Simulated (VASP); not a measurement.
# LiCuAuO2 under changes of volume

One of the cells (13.959 Å³/atom); the others are scaled copies at fixed shape and fractional positions:

```
CELL_PARAMETERS angstrom
2.85396 -1.66686 0.00000
2.85396 1.66686 0.00000
-2.05128 0.00000 7.33584
ATOMIC_POSITIONS crystal
Au 0.98375 0.98375 0.94830
Cu 0.53811 0.53811 0.63867
O 0.87808 0.87808 0.65117
O 0.08049 0.08049 0.22148
Li 0.42581 0.42581 0.24872
```

The cell comes from a database or a generator and needn't be the stable form of this composition.

```yaml
Program: VASP 6.6.1
Functional: PBE
Potentials_or_basis: VASP PAW PBE potentials, release 64 (Au, Cu, O, Li_sv)
Cutoff: 520 eV
k_mesh: 9 × 9 × 4
Occupations: fermi-dirac, width 0.05 eV
Spin: no spin polarisation
```

| volume (Å³/atom) | energy over the lowest point (meV/atom) | largest force (eV/Å) |
| --- | --- | --- |
| 12.864 | ? | ? |
| 13.138 | 6.26 | 0.212 |
| 13.412 | 0.59 | 0.044 |
| 13.959 | 0.00 | 0.438 |
| 14.233 | 4.28 | 0.615 |
| 14.507 | 11.17 | 0.777 |

Q: What does the run at 12.864 Å³/atom give?

A: Energy over the lowest point 16.12 meV/atom; largest force 0.473 eV/Å.

Worked out: A Birch-Murnaghan fit of order 3 (a polynomial in V^(-2/3)) to the other rows has its minimum at 13.70 Å³/atom with B0 = V·E''(V) = 96 GPa and B' = 5.0 at fixed shape and positions, which overstates the stiffness. It gives 16.13 meV/atom at 12.864 Å³/atom, against the run's 16.12.

Energies are extrapolated to zero smearing.

Caveats: the cutoff is under 1.25 times the usual one of these potentials, so pressure, stress and relaxed cells hold a basis-set (Pulay) error; an odd number of electrons without spin polarisation forces a metal; a magnetic or distorted state may lie lower; the run has no spin polarisation.

Run times: 6 timed runs behind this (PBE equation of state; inputs of 5 atoms) took 83 s to 2.5 min of wall time each (median 1.9 min), on one MPI rank of Intel Xeon 6975P-C (Granite Rapids). Launch command: `mpirun -np 1 vasp_std > vasp.out`. The hosts were shared with other jobs.
